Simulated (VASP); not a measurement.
# Ca3SbP (Pm-3m) in VASP: single point with PBEsol

Aim: the single point of Ca3SbP with PBEsol.

Everything below comes from runs of VASP 6.6.1. Logs are shortened: lines on timing, memory, paths and dates and some standing lists are left out, and cuts for length are marked.

### 1 The cell of the first run

It takes space group Pm-3m (No. 221, cubic). Conventional cell: a = 5.382 Å, b = 5.382 Å, c = 5.382 Å, α = 90.00°, β = 90.00°, γ = 90.00°. Within 3.5 Å of Ca (site symmetry 4/mmm) lie 2 P at 2.69 Å. Within 5.0 Å of Sb (site symmetry m-3m) lie 12 Ca at 3.81 Å and 8 P at 4.66 Å. Within 3.5 Å of P (site symmetry m-3m) lie 6 Ca at 2.69 Å.

### 2 Single point, PBEsol

Input file INCAR:

```
PREC = Accurate
ENCUT = 500
EDIFF = 1E-6
ISMEAR = 0
SIGMA = 0.01
LREAL = False
LASPH = True
NELM = 120
ALGO = Normal
ISIF = 2
LWAVE = False
LCHARG = False
GGA = PS
NBANDS = 28
GGA_COMPAT = False
```

Input file KPOINTS:

```
Automatic mesh
0
Gamma
  3 3 3
```

Input file POSCAR:

```
Ca3SbP
1.0
    5.3824437700      0.0000000000      0.0000000000
    0.0000000000      5.3824437700      0.0000000000
    0.0000000000      0.0000000000      5.3824437700
Ca Sb P
3 1 1
Direct
    0.0000000000      0.5000000000      0.5000000000
    0.5000000000      0.0000000000      0.5000000000
    0.5000000000      0.5000000000      0.0000000000
    0.0000000000      0.0000000000      0.0000000000
    0.5000000000      0.5000000000      0.5000000000
```

Potentials or basis: VASP PAW PBE potentials, release 64 (Ca_sv, Sb, P).

On the command line:

```
$ cat potpaw_PBE.64/Ca_sv/POTCAR potpaw_PBE.64/Sb/POTCAR potpaw_PBE.64/P/POTCAR > POTCAR
$ mpirun -np 1 vasp_std > vasp.out
```

OUTCAR:

```text
PREC = Accurate
   ENCUT = 500
   EDIFF = 1E-6
   ISMEAR = 0
   LREAL = False
   LASPH = True
   NELM = 120
   ISIF = 2
   GGA = PS

 ion  position               nearest neighbor table
   1  0.000  0.500  0.500-   5 2.69   5 2.69
   2  0.500  0.000  0.500-   5 2.69   5 2.69
   3  0.500  0.500  0.000-   5 2.69   5 2.69
   4  0.000  0.000  0.000-
   5  0.500  0.500  0.500-   1 2.69   2 2.69   3 2.69   3 2.69   2 2.69   1 2.69

  LATTYP: Found a simple cubic cell.
 ALAT       =     5.3824437700

  Lattice vectors:

 A1 = (   5.3824437700,   0.0000000000,   0.0000000000)
 A2 = (   0.0000000000,   5.3824437700,   0.0000000000)
 A3 = (   0.0000000000,   0.0000000000,   5.3824437700)

Analysis of symmetry for initial positions (statically):
=====================================================================
 Subroutine PRICEL returns:
 Original cell was already a primitive cell.

 Routine SETGRP: Setting up the symmetry group for a
 simple cubic supercell.

 Subroutine GETGRP returns: Found 48 space group operations
 (whereof 48 operations were pure point group operations)
 out of a pool of 48 trial point group operations.

The static configuration has the point symmetry O_h .

Analysis of symmetry for dynamics (positions and initial velocities):
=====================================================================
 Subroutine PRICEL returns:
 Original cell was already a primitive cell.

 Routine SETGRP: Setting up the symmetry group for a
 simple cubic supercell.

 Subroutine GETGRP returns: Found 48 space group operations
 (whereof 48 operations were pure point group operations)
 out of a pool of 48 trial point group operations.

The dynamic configuration has the point symmetry O_h .

 Subroutine INISYM returns: Found 48 space group operations
 (whereof 48 operations are pure point group operations),
 and found     1 'primitive' translations

----------------------------------------------------------------------------------------

                                     Primitive cell

  volume of cell :     155.9332

  direct lattice vectors                    reciprocal lattice vectors
     5.382443770  0.000000000  0.000000000     0.185789214  0.000000000  0.000000000
     0.000000000  5.382443770  0.000000000     0.000000000  0.185789214  0.000000000
     0.000000000  0.000000000  5.382443770     0.000000000  0.000000000  0.185789214

  length of vectors
     5.382443770  5.382443770  5.382443770     0.185789214  0.185789214  0.185789214

  position of ions in fractional coordinates (direct lattice)
     0.000000000  0.500000000  0.500000000
     0.500000000  0.000000000  0.500000000
     0.500000000  0.500000000  0.000000000
     0.000000000  0.000000000  0.000000000
     0.500000000  0.500000000  0.500000000

  ion indices of the primitive-cell ions
   primitive index   ion index
                 1           1
                 2           2
                 3           3
                 4           4
                 5           5

----------------------------------------------------------------------------------------

 KPOINTS: Automatic mesh

Automatic generation of k-mesh.
 Grid dimensions read from file:
 generate k-points for:    3    3    3

 Generating k-lattice:

  Cartesian coordinates                     Fractional coordinates (reciprocal lattice)
     0.061929738  0.000000000  0.000000000     0.333333333  0.000000000  0.000000000
     0.000000000  0.061929738  0.000000000     0.000000000  0.333333333  0.000000000
     0.000000000  0.000000000  0.061929738     0.000000000  0.000000000  0.333333333

  Length of vectors
     0.061929738  0.061929738  0.061929738

  Shift w.r.t. Gamma in fractional coordinates (k-lattice)
     0.000000000  0.000000000  0.000000000

 Subroutine IBZKPT returns following result:
 ===========================================

 Found      4 irreducible k-points:

 Following reciprocal coordinates:
            Coordinates               Weight
  0.000000  0.000000  0.000000      1.000000
  0.333333  0.000000  0.000000      6.000000
  0.333333  0.333333  0.000000     12.000000
  0.333333  0.333333  0.333333      8.000000
   k-points           NKPTS =      4   k-points in BZ     NKDIM =      4   number of bands    NBANDS=     28
   number of dos      NEDOS =    301   number of ions     NIONS =      5
   total plane-waves  NPLWV =  64000
   dimension x,y,z NGX =    40 NGY =   40 NGZ =   40
   dimension x,y,z NGXF=    80 NGYF=   80 NGZF=   80
   ions per type =               3   1   1
   NGX,Y,Z   is equivalent  to a cutoff of  12.35, 12.35, 12.35 a.u.
   NGXF,Y,Z  is equivalent  to a cutoff of  24.71, 24.71, 24.71 a.u.
 SYSTEM =  unknown system
   PREC   = accura    normal or accurate (medium, high low for compatibility)
   ISTART =      0    job   : 0-new  1-cont  2-samecut
   ICHARG =      2    charge: 1-file 2-atom 10-const
   ISPIN  =      1    spin polarized calculation?
   LNONCOLLINEAR =      F non collinear calculations
   LSORBIT =      F    spin-orbit coupling
   LASPH  =      T    aspherical Exc in radial PAW
   ENCUT  =  500.0 eV  36.75 Ry    6.06 a.u.   9.81  9.81  9.81*2*pi/ulx,y,z
   NELM   =    120;   NELMIN=  2; NELMDL= -5     # of ELM steps
   EDIFF  = 0.1E-05   stopping-criterion for ELM
   LREAL  =      F    real-space projection
   EDIFFG = 0.1E-04   stopping-criterion for IOM
   NSW    =      0    number of steps for IOM
   IBRION =     -1    ionic relax: 0-MD 1-quasi-New 2-CG
   NFREE  =      0    steps in history (QN), initial steepest desc. (CG)
   ISIF   =      2    stress and relaxation
   ISYM   =      2    0-nonsym 1-usesym 2-fastsym
   POTIM  = 0.5000    time-step for ionic-motion
   TEBEG  =    0.0;   TEEND  =   0.0 temperature during run
   PSTRESS=    0.0 pullay stress
   NELECT =      40.0000    total number of electrons
   NUPDOWN=      -1.0000    fix difference up-down
   EMIN   =  10.00;   EMAX   =-10.00  energy-range for DOS
   EFERMI =   0.00;   METHOD = LEGACY
   ISMEAR =     0;   SIGMA  =   0.01  broadening in eV -4-tet -1-fermi 0-gaus
   EFERMI_NEDOS =   21; number of points for ismear=-14 and -15
   IALGO  =     38    algorithm
   IMIX   =      4    mixing-type and parameters
     AMIX     =   0.40;   BMIX     =  1.00
     AMIX_MAG =   1.60;   BMIX_MAG =  1.00
  volume/ion in A,a.u.               =      31.19       210.46
  Fermi-wavevector in a.u.,A,eV,Ry     =   1.040196  1.965686 14.721619  1.082008
  Thomas-Fermi vector in A             =   2.174761
   LORBIT       =      0    0 simple, 1 ext, 2 COOP (PROOUT), +10 PAW based schemes
   GGA     = PS    functional components
   LHFCALC =     F    Hartree Fock is set to
   AEXX    =    0.0000 exact exchange contribution
   IVDW    =     0    specifies the selected vdW correction
   LEPSILON=     F    determine dielectric tensor
   LRPA    =     F    only Hartree local field effects (RPA)
 non-spin polarized calculation
 Gauss-broadening in eV      SIGMA  =   0.01
  energy-cutoff  :      500.00
  volume of cell :      155.93
 maximum number of plane-waves:      3972
 NGX is ok and might be reduce to    40
   NGX = 19   NGY = 19   NGZ = 19

 number of electron      39.9999994 magnetization

 Free energy of the ion-electron system (eV)
  ---------------------------------------------------
  ext. energy  EPLUGINS =         0.00000000
  ---------------------------------------------------
  free energy    TOTEN  =       -21.59240805 eV

  energy without entropy =      -21.59240805  energy(sigma->0) =      -21.59240805

 E-fermi :   3.4484     XC(G=0):  -8.6849

 val. band max:        3.3342713526   @ k =   0.0000   0.0000   0.0000
 cond. band min:       3.9119413166   @ k =   0.0000   0.0000   0.0000
 fundamental gap:      0.5776699640
 Fermi energy:         3.4484164201

 k-point     1 :       0.0000    0.0000    0.0000
  band No.  band energies     occupation
      1     -37.6642      2.00000
      2     -37.6414      2.00000
      3     -37.6414      2.00000
      4     -18.8436      2.00000
      5     -18.8436      2.00000
      6     -18.8436      2.00000
      7     -18.7789      2.00000
      8     -18.7789      2.00000
      9     -18.7789      2.00000
     10     -18.6763      2.00000
     11     -18.6763      2.00000
     12     -18.6763      2.00000
     13      -6.5772      2.00000
     14      -4.7893      2.00000
     15       1.4967      2.00000
     16       1.4967      2.00000
     17       1.4967      2.00000
     18       3.3343      2.00000
     19       3.3343      2.00000
     20       3.3343      2.00000
     21       3.9119      0.00000
     22       3.9388      0.00000
     23       3.9388      0.00000
     24       4.3148      0.00000
     25       4.3148      0.00000
     26       4.3148      0.00000
     27       6.8290      0.00000
     28       6.8292      0.00000

 k-point     2 :       0.3333    0.0000    0.0000
  band No.  band energies     occupation
      1     -37.6594      2.00000
      2     -37.6461      2.00000
      3     -37.6413      2.00000
      4     -18.8256      2.00000
      5     -18.8256      2.00000
      6     -18.8186      2.00000
      7     -18.7854      2.00000
      8     -18.7854      2.00000
      9     -18.7802      2.00000
     10     -18.7147      2.00000
     11     -18.6877      2.00000
     12     -18.6877      2.00000
     13      -6.3244      2.00000
     14      -4.7444      2.00000
     15       0.6975      2.00000
     16       1.3932      2.00000
     17       1.5663      2.00000
     18       1.5663      2.00000
     19       2.5370      2.00000
     20       2.5370      2.00000
     21       4.5004      0.00000
     22       4.5247      0.00000
     23       4.6546      0.00000
     24       5.5892      0.00000
     25       5.5892      0.00000
     26       5.8751      0.00000
     27       6.4018      0.00000
     28       6.8487      0.00000

 k-point     3 :       0.3333    0.3333    0.0000
  band No.  band energies     occupation
      1     -37.6553      2.00000
      2     -37.6469      2.00000
      3     -37.6444      2.00000
      4     -18.8420      2.00000
      5     -18.8115      2.00000
      6     -18.8076      2.00000
      7     -18.7981      2.00000
      8     -18.7872      2.00000
      9     -18.7682      2.00000
     10     -18.7496      2.00000
     11     -18.7040      2.00000
     12     -18.6551      2.00000
     13      -6.0838      2.00000
     14      -4.6727      2.00000
     15       0.2194      2.00000
     16       0.4400      2.00000
     17       1.4958      2.00000
     18       1.7559      2.00000
     19       2.2582      2.00000
     20       2.4262      2.00000
     21       4.8224      0.00000
     22       4.9587      0.00000
     23       5.2599      0.00000
     24       5.2649      0.00000
     25       5.8962      0.00000
     26       6.0918      0.00000
     27       6.7215      0.00000
     28       6.8742      0.00000

 k-point     4 :       0.3333    0.3333    0.3333
  band No.  band energies     occupation
      1     -37.6526      2.00000
      2     -37.6469      2.00000
      3     -37.6469      2.00000
      4     -18.8705      2.00000
      5     -18.8325      2.00000
      6     -18.8325      2.00000
      7     -18.8273      2.00000
      8     -18.7534      2.00000
      9     -18.7534      2.00000
     10     -18.7466      2.00000
     11     -18.6584      2.00000
     12     -18.6584      2.00000
     13      -5.8452      2.00000
     14      -4.6214      2.00000
     15       0.3234      2.00000
     16       0.3791      2.00000
     17       0.3791      2.00000
     18       1.8975      2.00000
     19       1.8975      2.00000
     20       1.9735      2.00000
     21       5.2572      0.00000
     22       5.3627      0.00000
     23       5.3627      0.00000
     24       5.6975      0.00000
     25       6.0045      0.00000
     26       6.0045      0.00000
     27       6.5463      0.00000
     28       6.8983      0.00000

------------------------ aborting loop because EDIFF is reached ----------------------------------------

  FORCE on cell =-STRESS in cart. coord.  units (eV):
  Direction    XX          YY          ZZ          XY          YZ          ZX
  --------------------------------------------------------------------------------------
  -------------------------------------------------------------------------------------
  Total       -1.1716817     -1.1716817     -1.1716817      0.0000000     -0.0000000      0.0000000
  in kB      -12.0387595    -12.0387595    -12.0387595      0.0000000     -0.0000000      0.0000000
  external PRESSURE =     -12.0387595 kB  Pullay stress =       0.0000000 kB

 VOLUME and BASIS-vectors are now :
 -----------------------------------------------------------------------------
  energy-cutoff  :      500.00
  volume of cell :      155.93
      direct lattice vectors                 reciprocal lattice vectors
     5.382443770  0.000000000  0.000000000     0.185789214  0.000000000  0.000000000
     0.000000000  5.382443770  0.000000000     0.000000000  0.185789214  0.000000000
     0.000000000  0.000000000  5.382443770     0.000000000  0.000000000  0.185789214

 POSITION                                       TOTAL-FORCE (eV/Angst)
 -----------------------------------------------------------------------------------
      0.00000      2.69122      2.69122         0.000000      0.000000      0.000000
      2.69122      0.00000      2.69122         0.000000      0.000000      0.000000
      2.69122      2.69122      0.00000         0.000000      0.000000      0.000000
      0.00000      0.00000      0.00000         0.000000      0.000000      0.000000
      2.69122      2.69122      2.69122         0.000000      0.000000      0.000000
 -----------------------------------------------------------------------------------
    total drift:                               -0.000000     -0.000000     -0.000000

  FREE ENERGIE OF THE ION-ELECTRON SYSTEM (eV)
  ---------------------------------------------------
  free  energy   TOTEN  =       -21.5924080523 eV

  energy  without entropy=      -21.5924080523  energy(sigma->0) =      -21.59240805
```

Run time: 22 s. Hardware: 1 thread of Intel Xeon (Emerald Rapids), shared host; peak memory 0.24 GiB.

What came out:

```
Free energy            : -21.5924 eV
Pressure               : -1.2 GPa
Band gap on the k mesh : 0.58 eV
```

Caveat: semilocal functionals underestimate gaps, and a narrow one can read as zero; the PAW data sets were made with another functional, which shifts forces and pressure a little; spin-orbit coupling is left out, which moves the levels of the heavy elements.
